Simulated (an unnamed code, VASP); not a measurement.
# Mg2Sn in two plane-wave programs

Wanted: the spread between two codes on one cell, functional and k mesh. The cell is taken from a series of runs on this material, whose earlier steps may have relaxed, scaled, displaced or heated it; both programs get it as it stands.

Calculated with the unnamed code; plane waves, with VASP 6.6.1 beside it; HF with an exact-exchange share of 1.

## 1. The structure

The structure is cubic, space group Fm-3m (No. 225). The conventional cell has a = 6.739 Å, b = 6.739 Å, c = 6.739 Å, α = 90.00°, β = 90.00°, γ = 90.00°. Nearest to Mg lie 4 Sn at 2.92 Å. Sn has 8 Mg at 2.92 Å nearest. Farther neighbours are not listed.

## 2. The unnamed code: single point, HF with an exact-exchange share of 1

The unnamed code runs on its PAW soft_1 files.

A single point takes one fixed geometry, so differences don't come from the geometry; what else differs is listed under the comparison.

input.yaml reads:

```yaml
crystal:
  lattice:
    - [0.0, 3.3695, 3.3695]
    - [3.3695, 0.0, 3.3695]
    - [3.3695, 3.3695, 0.0]
  atoms:
    - { symbol: Mg, position: [0.25, 0.25, 0.25] }
    - { symbol: Mg, position: [0.75, 0.75, 0.75] }
    - { symbol: Sn, position: [0.0, 0.0, 0.0] }
kpoints:
  mp_grid: { grid: [4, 4, 4] }
  band_path:
    path:
      - [0.0, 0.0, 0.0]
      - [0.5, 0.0, 0.5]
      - [0.625, 0.25, 0.625]
      - [0.375, 0.375, 0.75]
      - [0.5, 0.5, 0.5]
      - [0.5, 0.25, 0.75]
    npoints: 1
hamiltonian:
  xc: hf
  pseudopotentials: { kind: paw, paw: { folder: soft_1 } }
scf:
  occupations: { method: fermi_dirac, width: 0.02 }
  n_extra_bands: 5
output:
  eigenvalues: true
```

The run is started by

```
dft run input.yaml --threads 24 --pin off --max-ram 82944MiB --backend cuda --events-out ev --progress --plain --runs-dir out --devices 1 --max-vram 78GiB
```

Numbers of over 12 decimals in the logs are rounded to 6 here.

Log:

```text
scf.n_extra_bands = 5 over 17 filled bands (N_el = 34.0): the run solves 22 bands
GPUs: using 1 of 1 available (devices: 1).
Engine: dft, aarch64-unknown-linux-gnu
Pseudopotentials: kind: paw
Pseudopotential: Mg, paw, valence charge 10, recommended cutoff 420 eV (normal), soft_1/Mg.paw
Pseudopotential: Sn, paw, valence charge 14, recommended cutoff 420 eV (normal), soft_1/Sn.paw
Functional definition: HF
  exchange = exact_x
  correlation = 0
[...]
Crystal: 3 atoms, lattice volume = 76.511 Å³
Basis set: ecut = 420 eV, 1459 PW (Γ)
Bands: 22, of which v1, the nominal top of the filled ones, is band 17 counted from 1 (16 counted from 0)
Symmetry: 48 space group operations
Space group: Fm-3m (ITA 225), of the structure as read, at distance tolerance 4.2e-5 Å
k-points: 8 of 64
Non-local potential: Mg, projectors of the file, l = 0: 3, l = 1: 2, l = 2: 1
Non-local potential: Sn, projectors of the file, l = 0: 2, l = 1: 2, l = 2: 2, l = 3: 1
PAW form: soft (Blöchl's): semilocal exchange-correlation on the pseudo side does not see the compensation charge
PAW frozen core: Mg, regenerated for the run's functional, and the local potential with it (the file was generated under x = pbe(κ = 0.804, μ = 0.219515), c = pbe(β = 0.066725))
PAW frozen core: Sn, regenerated for the run's functional, and the local potential with it (the file was generated under x = pbe(κ = 0.804, μ = 0.219515), c = pbe(β = 0.066725))
PAW one-centre angular grid: Mg, 110 points (default); XC on 64 Gauss nodes
PAW one-centre angular grid: Sn, 590 points (default); XC on 64 Gauss nodes
Initial density: superposition of atomic densities (chi_scale 0.1, normalization cell, long waves kept (reshape's long-wave potential 0.00 eV rms))
Initial wavefunctions: pseudopotential atomic-orbital guess
[...]
Functional: x = pbe(κ = 0.804, μ = 0.219515), c = none, warm-up for x = 0 pbe(κ = 0.804, μ = 0.219515) + 1 exact, c = none
SCF iter   1: F=—  HF=-9774.413017 eV  |F-HF|=—  |Δ(HF+E_count)|=         —  Δρ=2.95e-2  dr2=6.01e-1  ethr=1.00e-1  ⟨swp⟩=7.2  Hψ=546  notcnv=0
preconditioner: auto → none  [insulator: Δε(μ)=0.287 eV  Ē_g=7.419 eV  σ=0.020 eV  W_gap=1.00  n_scr=14 (ndim 8)  ℏωp=12.0 eV  f_vac=0.004  D(μ)=0.01/eV (n_scr^D=0)]
SCF iter   2: F=—  HF=-9774.385484 eV  |F-HF|=—  |Δ(HF+E_count)|=   2.75e-2  Δρ=1.18e-2  dr2=1.01e-1  ethr=1.77e-3  ⟨swp⟩=4.9  Hψ=473  notcnv=0  defer=2
[...]
SCF iter   6: F=-9774.427545 eV  HF=-9774.427544 eV  |F-HF|=1.05e-7  |Δ(HF+E_count)|=   1.94e-5  Δρ=1.01e-5  dr2=2.41e-8  ethr=2.04e-8  ⟨swp⟩=4.8  Hψ=482  notcnv=0  defer=4
SCF 1 converged in 6 iterations: F = -9774.427545 eV  dr2 = 2.41e-8
  greatest PAW one-centre occupation: 1.000 electrons in one spin orbital (limit 2), on the Mg atom at site 1 (counted from 0), in its partial waves of l = 1
[...]
Exchange kernel: α = 1.0000, full range, Wigner–Seitz truncation, v(0) = 9996.5399 eV·Å³, q-mesh 4×4×4, nearest image of the exchange supercell L = 19.06 Å, pair-density grid 20×20×20, without the augmentation charges, whose exchange is taken in its separable form by FFT convolution over the k-point mesh (sized by the pseudopotential files, 27×27×27 at the most), smooth part of the exact exchange by density-matrix convolution in up to 1.65 GiB of GPU memory as planned if the GPU has room (build and FFT work areas not counted)
Frozen-core exchange: fock
iter 1 solved again at ethr=1.40e-4 eV; its pass at ethr=1.00e-1 eV (dr2=4.75e-2 eV) is discarded
SCF iter   1: F=—  HF=-9792.290692 eV  |F-HF|=—  |Δ(HF+E_count)|=         —  Δρ=1.16e-2  dr2=3.16e-1  ethr=1.40e-4  ⟨swp⟩=5.0  Hψ=1048  notcnv=0
preconditioner: auto → none  [insulator: Δε(μ)=0.060 eV  Ē_g=12.218 eV  σ=0.020 eV  W_gap=0.63  n_scr=14 (ndim 8)  ℏωp=10.4 eV  f_vac=0.047  D(μ)=1.41/eV (n_scr^D=8)]
SCF iter   2: F=—  HF=-9792.236401 eV  |F-HF|=—  |Δ(HF+E_count)|=   5.43e-2  Δρ=3.49e-3  dr2=2.26e-1  ethr=1.40e-4  ⟨swp⟩=3.0  Hψ=463  notcnv=0
[...]
SCF iter   5: F=-9792.231757 eV  HF=-9792.231757 eV  |F-HF|=2.45e-8  |Δ(HF+E_count)|=   1.44e-6  Δρ=7.69e-6  dr2=2.05e-8  ethr=8.04e-9  ⟨swp⟩=4.0  Hψ=444  notcnv=0
SCF 2 converged in 5 iterations: F = -9792.231757 eV  dr2 = 2.05e-8
  greatest PAW one-centre occupation: 1.001 electrons in one spin orbital (limit 2), on the Mg atom at site 1 (counted from 0), in its partial waves of l = 1
hybrid outer 1: dexx = +1.692e-1 eV, tail = 5.62e-1 eV
[...]
Exchange kernel: α = 1.0000, full range, Wigner–Seitz truncation, v(0) = 9996.5399 eV·Å³, q-mesh 4×4×4, nearest image of the exchange supercell L = 19.06 Å, pair-density grid 20×20×20, without the augmentation charges, whose exchange is taken in its separable form by FFT convolution over the k-point mesh (sized by the pseudopotential files, 27×27×27 at the most), smooth part of the exact exchange by density-matrix convolution in up to 1.65 GiB of GPU memory as planned if the GPU has room (build and FFT work areas not counted)
Frozen-core exchange: fock
SCF iter   1: F=—  HF=-9792.471085 eV  |F-HF|=—  |Δ(HF+E_count)|=         —  Δρ=4.05e-3  dr2=1.66e-1  ethr=8.27e-3  ⟨swp⟩=2.5  Hψ=356  notcnv=0
[...]
SCF iter   5: F=-9792.466202 eV  HF=-9792.466202 eV  |F-HF|=1.26e-8  |Δ(HF+E_count)|=   1.56e-8  Δρ=7.37e-6  dr2=1.93e-8  ethr=1.65e-9  ⟨swp⟩=4.0  Hψ=537  notcnv=0
SCF 3 converged in 5 iterations: F = -9792.466202 eV  dr2 = 1.93e-8
hybrid outer 2: dexx = +1.874e-1 eV, tail = inf eV, Δε = 1.69e-1 eV (about 1.56e0 eV left of the loop's levels)
[...]
Frozen-core exchange: fock
SCF iter   1: F=—  HF=-9792.692253 eV  |F-HF|=—  |Δ(HF+E_count)|=         —  Δρ=1.31e-3  dr2=6.11e-3  ethr=3.39e-2  ⟨swp⟩=2.0  Hψ=351  notcnv=0
[...]
SCF iter   3: F=-9792.702092 eV  HF=-9792.702405 eV  |F-HF|=3.13e-4  |Δ(HF+E_count)|=   1.04e-2  Δρ=5.29e-4  dr2=1.13e-3  ethr=4.43e-8  ⟨swp⟩=5.4  Hψ=702  notcnv=0  defer=1
SCF 4 stopped early in 3 iterations: F = -9792.702092 eV  dr2 = 1.13e-3
hybrid outer 3: dexx = +1.478e-2 eV, tail = inf eV, Δε = 2.13e0 eV (about 1.23e0 eV left of the loop's levels)
[...]
Frozen-core exchange: fock
SCF iter   1: F=—  HF=-9792.703719 eV  |F-HF|=—  |Δ(HF+E_count)|=         —  Δρ=3.06e-4  dr2=2.94e-4  ethr=3.42e-5  ⟨swp⟩=3.9  Hψ=374  notcnv=0
[...]
SCF iter   6: F=—  HF=-9792.704095 eV  |F-HF|=—  |Δ(HF+E_count)|=   8.40e-7  Δρ=1.11e-5  dr2=3.42e-6  ethr=1.61e-9  ⟨swp⟩=3.0  Hψ=344  notcnv=0
Mixer restart at iter 6: flushing history
SCF iter   7: F=—  HF=-9792.704104 eV  |F-HF|=—  |Δ(HF+E_count)|=   9.59e-6  Δρ=1.67e-5  dr2=1.16e-6  ethr=1.18e-10  ⟨swp⟩=5.5  Hψ=687  notcnv=0  defer=2
[...]
SCF iter   9: F=-9792.704107 eV  HF=-9792.704107 eV  |F-HF|=2.51e-9  |Δ(HF+E_count)|=   3.22e-7  Δρ=1.14e-6  dr2=5.26e-9  ethr=1.18e-10  ⟨swp⟩=5.5  Hψ=468  notcnv=0  defer=2
SCF 5 converged in 9 iterations: F = -9792.704107 eV  dr2 = 5.26e-9
hybrid outer 4: dexx = +5.110e-4 eV, tail = 9.47e-6 eV, Δε = 3.76e-2 eV (about 5.87e-3 eV left of the loop's levels)
[...]
Frozen-core exchange: fock
SCF iter   1: F=—  HF=-9792.704101 eV  |F-HF|=—  |Δ(HF+E_count)|=         —  Δρ=7.77e-6  dr2=1.17e-7  ethr=4.70e-8  ⟨swp⟩=5.4  Hψ=402  notcnv=0
[...]
SCF iter   2: F=-9792.704101 eV  HF=-9792.704101 eV  |F-HF|=3.81e-8  |Δ(HF+E_count)|=   2.08e-7  Δρ=6.11e-6  dr2=5.36e-8  ethr=1.41e-10  ⟨swp⟩=4.6  Hψ=533  notcnv=0  defer=2
SCF 6 converged in 2 iterations: F = -9792.704101 eV  dr2 = 5.36e-8
hybrid outer 5: dexx = +2.588e-7 eV, tail = 2.68e-7 eV, Δε = 9.63e-4 eV (about 9.64e-4 eV left of the loop's levels)
[...]
NSCF: frozen V_eff on 6 k-points
hybrid SCF converged: 5 outer / 24 inner (+6 warm-up), last move |dexx| = 2.59e-7 eV, tail = 2.68e-7 eV
Stability not checked: this state was not tested for a lower state beside it, because the functional holds exact exchange (a hybrid, or Hartree-Fock), whose exchange loop this test does not read (fock_operator; see scf.lower_state_search)
Free energy (F): -9792.704101 eV
Frozen-core exchange: fock
Harris-Foulkes:  -9792.704101 eV  (|F-HF|=3.81e-8)
Internal energy: -9792.704101 eV  (E = F + TS)
E sigma→0 (E₀):  -9792.704101 eV
Fermi energy:    8.237214 eV
--- Per-component energies (eV) ---
  E_band       = -1210.215804
  E_kinetic    = 310.609492
  E_local      = -4697.175453  (includes V_loc(G=0)·N_el)
  E_nonlocal   = 501.798377
  E_hartree    = 1815.166550
  E_xc         = 0.000000
  E_vxc        = 0.000000  (∫ρ·V_xc dr)
  E_exx        = -613.506025  (= α·E_x^exact, valence–valence)
  E_paw        = -4458.143214  (= ΣΔE_a)
  E_vpaw       = 271.230214  (= ΣTr[D̂ρ^β])
  E_aug_tail   = 0.000036  (compensation charges beyond the density's cutoff)
  E_ewald      = -2652.402412
  E_core_change = 0.948548  (= ΣΔE_core)
  E_smearing   = -0.000000  (= −TS)
  E_closure    = -0.000000  (closes the sum)
  Σ components = -9792.704101   (vs F -9792.704101, Δ=0.00e0)
--- Band table (eV; the first three rows and the last of 8) ---
  k-point 0: bands = [... 13 lower, -7.3658, 6.0282, 6.0282, 6.0282, 13.0858, 13.0858, 13.0858, 13.3566, ... 1 higher]
  k-point 1: bands = [... 13 lower, -6.6087, 2.0892, 5.3469, 5.3469, 12.3768, 13.7436, 13.7436, 16.2238, ... 1 higher]
  k-point 2: bands = [... 13 lower, -5.3512, -0.9597, 4.8329, 4.8329, 11.9298, 13.2003, 13.2003, 15.7521, ... 1 higher]
  k-point 7: bands = [... 13 lower, -4.4646, 0.7061, 0.7061, 2.3810, 13.5711, 14.4689, 14.4689, 15.0094, ... 1 higher]
```

Elapsed: 3.5 s, on 1 × NVIDIA GB200 (shared by up to 2 runs) with 24 threads of Arm Neoverse V2, shared host; peak memory 1.2 GiB.

## 3. VASP: single point, HF with an exact-exchange share of 1

The same cell, functional, mesh and smearing now go to VASP, with its own data sets.

Lines of VASP's logs that name or quote its potential files are left out.

The run reads the wave functions of an earlier VASP run, which isn't shown here.

INCAR reads:

```
SYSTEM = Mg2Sn
PREC = Accurate
ENCUT = 400
EDIFF = 1E-06
NELM = 100
ISMEAR = -1
SIGMA = 0.02
LREAL = .FALSE.
ALGO = Normal
LHFCALC = .TRUE.
AEXX = 1
GGA = PE
ALDAC = 0
AGGAC = 0
LASPH = .TRUE.
NBANDS = 15
PRECFOCK = Fast
LORBIT = 11
LWAVE = .FALSE.
LCHARG = .FALSE.
KPAR = 8
ISIF = 2
```

POSCAR reads:

```
Mg2Sn
1.0
    0.0000000000      3.3695000000      3.3695000000
    3.3695000000      0.0000000000      3.3695000000
    3.3695000000      3.3695000000      0.0000000000
Mg Sn
2 1
Direct
    0.2500000000      0.2500000000      0.2500000000
    0.7500000000      0.7500000000      0.7500000000
    0.0000000000      0.0000000000      0.0000000000
```

KPOINTS reads:

```
Automatic mesh
0
Gamma
4 4 4
0 0 0
```

The projector-augmented-wave data sets are Mg and Sn_d (PBE family, release 64).

The run is started by

```
mpirun -np 8 vasp_std
```

Log:

```text
[banner, memory and clock lines left out]
running    8 mpi-ranks, on    1 nodes
 distrk:  each k-point on    1 cores,    8 groups
 distr:  one band on    1 cores,    1 groups

 POSCAR found type information on POSCAR MgSn
 POSCAR found :  2 types and       3 ions
|                                                                             |
|           W    W    AA    RRRRR   N    N  II  N    N   GGGG   !!!           |
|           W    W   A  A   R    R  NN   N  II  NN   N  G    G  !!!           |
|           W    W  A    A  R    R  N N  N  II  N N  N  G       !!!           |
|           W WW W  AAAAAA  RRRRR   N  N N  II  N  N N  G  GGG   !            |
|           WW  WW  A    A  R   R   N   NN  II  N   NN  G    G                |
|           W    W  A    A  R    R  N    N  II  N    N   GGGG   !!!           |
|                                                                             |
|     For optimal performance we recommend to set                             |
|       NCORE = 2 up to number-of-cores-per-socket                            |
|     NCORE specifies how many cores store one orbital (NPAR=cpu/NCORE).      |
|     This setting can greatly improve the performance of VASP for DFT.       |
|     The default, NCORE=1 might be grossly inefficient on modern             |
|     multi-core architectures or massively parallel machines. Do your        |
|     Unfortunately you need to use the default for GW and RPA                |
|     calculations (for HF NCORE is supported but not extensively tested      |
|     yet).                                                                   |
|                                                                             |

 LDA part: xc-table for (Slater+PW92), standard interpolation
 found WAVECAR, reading the header
 POSCAR, INCAR and KPOINTS ok, starting setup
 FFT: planning ... GRIDC
 FFT: planning ... GRID_SOFT
 FFT: planning ... GRID
 reading WAVECAR
 the WAVECAR file was read successfully
 initial charge from wavefunction
 entering main loop
       N       E                     dE             d eps       ncg     rms          rms(c)
DAV:   1    -0.950746294008E+01   -0.95075E+01   -0.38453E+00   254   0.161E+01    0.302E+00
DAV:   2    -0.968247267309E+01   -0.17501E+00   -0.39039E-01   291   0.422E+00    0.262E+00
DAV:   3    -0.969726966982E+01   -0.14797E-01   -0.49118E-02   254   0.125E+00    0.172E+00
DAV:   4    -0.969565695241E+01    0.16127E-02   -0.72502E-03   261   0.728E-01    0.106E+00
DAV:   5    -0.969449442636E+01    0.11625E-02   -0.22396E-03   269   0.381E-01    0.638E-01
DAV:   6    -0.969429387128E+01    0.20056E-03   -0.12200E-03   269   0.177E-01    0.381E-01
DAV:   7    -0.969434261699E+01   -0.48746E-04   -0.58171E-04   270   0.146E-01    0.232E-01
DAV:   8    -0.969436504524E+01   -0.22428E-04   -0.19116E-04   284   0.107E-01    0.143E-01
DAV:   9    -0.969435260074E+01    0.12444E-04   -0.48997E-05   290   0.614E-02    0.898E-02
DAV:  10    -0.969433755921E+01    0.15042E-04   -0.11700E-05   275   0.290E-02    0.557E-02
DAV:  11    -0.969433116071E+01    0.63985E-05   -0.70460E-06   261   0.164E-02    0.343E-02
DAV:  12    -0.969433024035E+01    0.92036E-06   -0.55652E-06   254   0.143E-02
   1 F= -.96943302E+01 E0= -.96943302E+01  d E =-.150870E-06
```

From OUTCAR (step 3):

```text
ion  position               nearest neighbor table
   1  0.250  0.250  0.250-   3 2.92   3 2.92   3 2.92   3 2.92   2 3.37   2 3.37   2 3.37   2 3.37
                             2 3.37   2 3.37
   2  0.750  0.750  0.750-   3 2.92   3 2.92   3 2.92   3 2.92   1 3.37   1 3.37   1 3.37   1 3.37
                             1 3.37   1 3.37
   3  0.000  0.000  0.000-   2 2.92   2 2.92   2 2.92   1 2.92   2 2.92   1 2.92   1 2.92   1 2.92

  LATTYP: Found a face centered cubic cell.
 ALAT       =     6.7390000000

 Subroutine GETGRP returns: Found 48 space group operations
 (whereof 48 operations were pure point group operations)

The static configuration has the point symmetry O_h .

 Found      8 irreducible k-points:

   k-points           NKPTS =      8   k-points in BZ     NKDIM =     64   number of bands    NBANDS=     15

   dimension x,y,z NGX =    32 NGY =   32 NGZ =   32
   dimension x,y,z NGXF=    64 NGYF=   64 NGZF=   64

   ENCUT  =  400.0 eV  29.40 Ry    5.42 a.u.   7.77  7.77  7.77*2*pi/ulx,y,z

   NELECT =      18.0000    total number of electrons

 k-points in reciprocal lattice and weights: Automatic mesh
   0.00000000  0.00000000  0.00000000       0.016
   0.25000000  0.00000000  0.00000000       0.125
   0.50000000  0.00000000  0.00000000       0.062
   0.25000000  0.25000000  0.00000000       0.094
   0.50000000  0.25000000  0.00000000       0.375
  -0.25000000  0.25000000  0.00000000       0.188
   0.50000000  0.50000000  0.00000000       0.047
  -0.25000000  0.50000000  0.25000000       0.094

  exchange ACFDT corr.  =         0.00000000  see jH, gK, PRB 81, 115126

 average (electrostatic) potential at core
       1 -18.0583       2 -18.0583       3 -74.5120

 E-fermi :   5.3776

 k-point     1 :       0.0000    0.0000    0.0000
  band No.  band energies     occupation
    ...
      2     -25.8022      2.00000
      3     -25.8022      2.00000
      4     -25.7770      2.00000
      5     -25.7770      2.00000
      6     -10.1926      2.00000
      7       5.6324      0.00001
      8       5.6324      0.00001
      9       5.6324      0.00001
     10      10.2605      0.00000
     11      10.2605      0.00000
    ...

 k-point     2 :       0.2500    0.0000    0.0000
  band No.  band energies     occupation
    ...
      5     -25.7757      2.00000
      6      -9.4295      2.00000
      7      -0.6356      2.00000
      8       2.6651      2.00000
      9       2.6651      2.00000
     10       9.4762      0.00000
     11      10.9471      0.00000
     12      10.9471      0.00000
     13      13.4911      0.00000
     14      13.4911      0.00000
    ...

 k-point     3 :       0.5000    0.0000    0.0000
  band No.  band energies     occupation
    ...
      5     -25.7746      2.00000
      6      -8.1566      2.00000
      7      -3.7987      2.00000
      8       2.0300      2.00000
      9       2.0300      2.00000
     10       9.0042      0.00000
     11      10.4299      0.00000
     12      10.4299      0.00000
     13      12.9306      0.00000
     14      16.7339      0.00000
    ...

  Total        1.6371997      1.6371997      1.6371997      0.0000000     -0.0000000      0.0000000
  in kB       34.2835569     34.2835569     34.2835569      0.0000000     -0.0000000      0.0000000
  external PRESSURE =      34.2835569 kB  Pullay stress =       0.0000000 kB

  energy-cutoff  :      400.00
  volume of cell :       76.51
      direct lattice vectors                 reciprocal lattice vectors
     0.000000000  3.369500000  3.369500000    -0.148389969  0.148389969  0.148389969
     3.369500000  0.000000000  3.369500000     0.148389969 -0.148389969  0.148389969
     3.369500000  3.369500000  0.000000000     0.148389969  0.148389969 -0.148389969

 POSITION                                       TOTAL-FORCE (eV/Angst)
 -----------------------------------------------------------------------------------
      1.68475      1.68475      1.68475         0.000000     -0.000000      0.000000
      5.05425      5.05425      5.05425        -0.000000      0.000000     -0.000000
      0.00000      0.00000      0.00000        -0.000000     -0.000000     -0.000000
 -----------------------------------------------------------------------------------
    total drift:                               -0.000002     -0.000002     -0.000002

  FREE ENERGIE OF THE ION-ELECTRON SYSTEM (eV)
  ---------------------------------------------------
  free  energy   TOTEN  =        -9.6943302403 eV

  energy  without entropy=       -9.6943300895  energy(sigma->0) =       -9.69433016

 total charge
# of ion       s       p       d       tot
------------------------------------------
    1        0.177   0.137   0.019   0.333
    2        0.177   0.137   0.019   0.333
    3        1.141   1.689   9.926  12.756
--------------------------------------------------
tot          1.496   1.963   9.964  13.423

[... 3 further parts left out ...]
```

The run ends at a pressure of 3.43 GPa.

## 4. Comparison

Known differences besides the potentials themselves: exact exchange at q = 0 is treated differently, which shows on coarse meshes; VASP keeps PBE cores, the unnamed code makes them for the functional; the data sets hold 34 valence electrons in the unnamed code (on its PAW soft_1 files) and 18 in VASP; the cutoff is 420 eV in the unnamed code and 400 eV in VASP; VASP takes a coarser grid for exact exchange (PRECFOCK = Fast). Total energies have different zeros and are not compared.

Both answers:

```
              quantity  unnamed  VASP  difference
gap on the k mesh (eV)   4.418  0.000      +4.418
```

The run of VASP shows no gap on this mesh, while the other program finds a gap of 4.42 eV: the two runs may hold unlike electronic states. A gap on the mesh is an upper bound, since the band edges may lie between its points.

## 5. Summary of results

| Quantity | Value |
| --- | --- |
| difference in gap on the k mesh (single point, HF with an exact-exchange share of 1) | 4.4 eV |

**Reading.** The difference in gap on the k mesh is 4.4 eV (single point, HF with an exact-exchange share of 1), beyond the 0.08 eV picked in this series as the mark of a large difference. The data sets hold unlike numbers of valence electrons (34 in the unnamed code and 18 in VASP), so part of the differences may come from the potentials. What causes the difference of the single point, HF with an exact-exchange share of 1 pair stays open here. How closely two codes agree says nothing of how well the functional describes the real material.

[Lines on the potential files, build, host, timing and source positions are cut from VASP's logs without a mark.]

[Logs are printed without paths, hosts, clocks, repeated set-up lines and the standing remarks that a program may print on its own settings, such as how far it seeks lower states.]

[Hosts, paths, dates, database ids (printed as entryN), source tags and the programs' standing remarks are cut or masked in the printed files.]

[VASP runs that did not converge can be left out without a line of their own.]
